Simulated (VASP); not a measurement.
# KVF3 (Pm-3m) in VASP: further runs, part 2 of 2

VASP 6.6.1.

**3. Single point, r2SCAN, collinear spin, ferromagnetic start**

The input, POSCAR:

```
KVF3
1.0
    4.1271142470      0.0000000000      0.0000000000
    0.0000000000      4.1271142470      0.0000000000
    0.0000000000      0.0000000000      4.1271142470
K V F
1 1 3
Direct
    0.0000000000      0.0000000000      0.0000000000
    0.5000000000      0.5000000000      0.5000000000
    0.5000000000      0.5000000000      0.0000000000
    0.0000000000      0.5000000000      0.5000000000
    0.5000000000      0.0000000000      0.5000000000
```

The input, INCAR.step1:

```
SYSTEM = KVF3
PREC = Accurate
ENCUT = 520
ISMEAR = 0
SIGMA = 0.02
LREAL = .FALSE.
LASPH = .TRUE.
NELM = 150
ISPIN = 2
MAGMOM = 0 2.48 0 0 0
LMAXMIX = 4
NBANDS = 34
GGA = PE
ALGO = Normal
EDIFF = 1E-4
LWAVE = .TRUE.
LCHARG = .FALSE.
```

The input, INCAR.step2:

```
SYSTEM = KVF3
PREC = Accurate
ENCUT = 520
EDIFF = 1E-6
ISMEAR = 0
SIGMA = 0.02
LREAL = .FALSE.
LASPH = .TRUE.
NELM = 150
ALGO = Normal
ISIF = 2
LWAVE = .FALSE.
LCHARG = .TRUE.
ISPIN = 2
MAGMOM = 0 2.48 0 0 0
LORBIT = 11
LMAXMIX = 4
METAGGA = R2SCAN
LMIXTAU = .TRUE.
LELF = .TRUE.
LVHAR = .TRUE.
NBANDS = 34
ISTART = 1
```

The input, KPOINTS:

```
regular mesh
0
G
  8 8 8
  0 0 0
```

Potentials or basis: VASP PAW PBE potentials, release 64 (K_sv, V_sv, F).

Launch:

```console
cat potpaw_PBE.64/K_sv/POTCAR potpaw_PBE.64/V_sv/POTCAR potpaw_PBE.64/F/POTCAR > POTCAR
cp INCAR.step1 INCAR
mpirun -np 1 vasp_std > vasp.out
cp INCAR.step2 INCAR
mpirun -np 1 vasp_std > vasp.out
```

OUTCAR:

```text
SYSTEM = KVF3
   PREC = Accurate
   ENCUT = 520
   EDIFF = 1E-6
   ISMEAR = 0
   LREAL = .FALSE.
   LASPH = .TRUE.
   NELM = 150
   ISIF = 2
   ISPIN = 2
   LORBIT = 11
   METAGGA = R2SCAN
   ISTART = 1

 ion  position               nearest neighbor table
   1  0.000  0.000  0.000-
   2  0.500  0.500  0.500-   3 2.06   4 2.06   5 2.06   3 2.06   5 2.06   4 2.06
   3  0.500  0.500  0.000-   2 2.06   2 2.06
   4  0.000  0.500  0.500-   2 2.06   2 2.06
   5  0.500  0.000  0.500-   2 2.06   2 2.06

  LATTYP: Found a simple cubic cell.
 ALAT       =     4.1271142470

  Lattice vectors:

 A1 = (   4.1271142470,   0.0000000000,   0.0000000000)
 A2 = (   0.0000000000,   4.1271142470,   0.0000000000)
 A3 = (   0.0000000000,   0.0000000000,   4.1271142470)

Analysis of symmetry for initial positions (statically):
=====================================================================
 Subroutine PRICEL returns:
 Original cell was already a primitive cell.

 Routine SETGRP: Setting up the symmetry group for a
 simple cubic supercell.

 Subroutine GETGRP returns: Found 48 space group operations
 (whereof 48 operations were pure point group operations)
 out of a pool of 48 trial point group operations.

The static configuration has the point symmetry O_h .

Analysis of symmetry for dynamics (positions and initial velocities):
=====================================================================
 Subroutine PRICEL returns:
 Original cell was already a primitive cell.

 Routine SETGRP: Setting up the symmetry group for a
 simple cubic supercell.

 Subroutine GETGRP returns: Found 48 space group operations
 (whereof 48 operations were pure point group operations)
 out of a pool of 48 trial point group operations.

The dynamic configuration has the point symmetry O_h .

Analysis of structural, dynamic, and magnetic symmetry:
=====================================================================
 Subroutine PRICEL returns:
 Original cell was already a primitive cell.

[... 168 lines left out ...]

 spin component 1

 k-point     1 :       0.0000    0.0000    0.0000
  band No.  band energies     occupation
      1     -62.9930      1.00000
      2     -35.9131      1.00000
      3     -35.9129      1.00000
      4     -35.9127      1.00000
      5     -28.6159      1.00000
      6     -22.8949      1.00000
[... 853 lines left out ...]
     32      12.9226      0.00000
     33      13.6824      0.00000

 [... further k-points ...]

 spin component 2

 k-point     1 :       0.0000    0.0000    0.0000
  band No.  band energies     occupation
      1     -59.8486      1.00000
      2     -32.7082      1.00000
      3     -32.7081      1.00000
      4     -32.7081      1.00000
      5     -28.6144      1.00000
      6     -22.8180      1.00000
[... 853 lines left out ...]
     32      13.0230      0.00000
     33      14.0301      0.00000

 [... further k-points ...]

 [bands above 33 left out]

------------------------ aborting loop because EDIFF is reached ----------------------------------------

  FORCE on cell =-STRESS in cart. coord.  units (eV):
  Direction    XX          YY          ZZ          XY          YZ          ZX
  --------------------------------------------------------------------------------------
  -------------------------------------------------------------------------------------
  Total        0.1030232      0.1030232      0.1030232     -0.0000000     -0.0000000      0.0000000
  in kB        2.3480434      2.3480434      2.3480434     -0.0000000     -0.0000000      0.0000000
  external PRESSURE =       2.3480434 kB  Pullay stress =       0.0000000 kB

 VOLUME and BASIS-vectors are now :
 -----------------------------------------------------------------------------
  energy-cutoff  :      520.00
  volume of cell :       70.30
      direct lattice vectors                 reciprocal lattice vectors
     4.127114247  0.000000000  0.000000000     0.242300053  0.000000000  0.000000000
     0.000000000  4.127114247  0.000000000     0.000000000  0.242300053  0.000000000
     0.000000000  0.000000000  4.127114247     0.000000000  0.000000000  0.242300053

 POSITION                                       TOTAL-FORCE (eV/Angst)
 -----------------------------------------------------------------------------------
      0.00000      0.00000      0.00000         0.000000      0.000000      0.000000
      2.06356      2.06356      2.06356         0.000000      0.000000      0.000000
      2.06356      2.06356      0.00000         0.000000      0.000000      0.000000
      0.00000      2.06356      2.06356         0.000000      0.000000      0.000000
      2.06356      0.00000      2.06356         0.000000      0.000000      0.000000
 -----------------------------------------------------------------------------------
    total drift:                                0.000000     -0.000000     -0.000000

  FREE ENERGIE OF THE ION-ELECTRON SYSTEM (eV)
  ---------------------------------------------------
  free  energy   TOTEN  =       -44.8481268377 eV

  energy  without entropy=      -44.8481268377  energy(sigma->0) =      -44.84812684

 total charge

# of ion       s       p       d       tot
------------------------------------------
    1        1.955   5.678   0.020   7.652
    2        2.124   6.116   3.135  11.375
    3        1.734   4.411   0.000   6.145
    4        1.734   4.411   0.000   6.145
    5        1.734   4.411   0.000   6.145
--------------------------------------------------
tot          9.279  25.026   3.156  37.461

 magnetization (x)

# of ion       s       p       d       tot
------------------------------------------
    1       -0.000  -0.000   0.002   0.002
    2        0.013   0.012   2.670   2.695
    3        0.000   0.025   0.000   0.025
    4        0.000   0.025   0.000   0.025
    5        0.000   0.025   0.000   0.025
--------------------------------------------------
tot          0.014   0.086   2.672   2.772
```

OUTCAR.step1:

```text
SYSTEM = KVF3
   PREC = Accurate
   ENCUT = 520
   ISMEAR = 0
   LREAL = .FALSE.
   LASPH = .TRUE.
   NELM = 150
[... 1983 lines left out ...]
      2.06356      2.06356      0.00000         0.000000      0.000000      0.000000
      0.00000      2.06356      2.06356         0.000000      0.000000      0.000000
      2.06356      0.00000      2.06356         0.000000      0.000000      0.000000
 -----------------------------------------------------------------------------------
    total drift:                                0.000000     -0.000000     -0.000000

  FREE ENERGIE OF THE ION-ELECTRON SYSTEM (eV)
  ---------------------------------------------------
  free  energy   TOTEN  =       -28.6318636717 eV

  energy  without entropy=      -28.6318636717  energy(sigma->0) =      -28.63186367
```

Wall time 6.7 min (1 thread of Intel Xeon Platinum 8375C at 2.90GHz (Ice Lake), shared host); peak memory 0.3 GiB.

Results:

```yaml
Free_energy: -44.8481 eV
Pressure: 0.2 GPa
Band_gap_on_the_k_mesh: 1.58 eV (least direct gap 2.38 eV)
Net_moment: 3.00 μB per cell
Site_moments: K +0.00; V +2.69; F +0.03 μB
Valence_electrons_inside_the_program's_atomic_spheres: K 7.65; V 11.38; F 6.14
```

Caveat: the PAW data sets were made with another functional, which shifts forces and pressure a little.
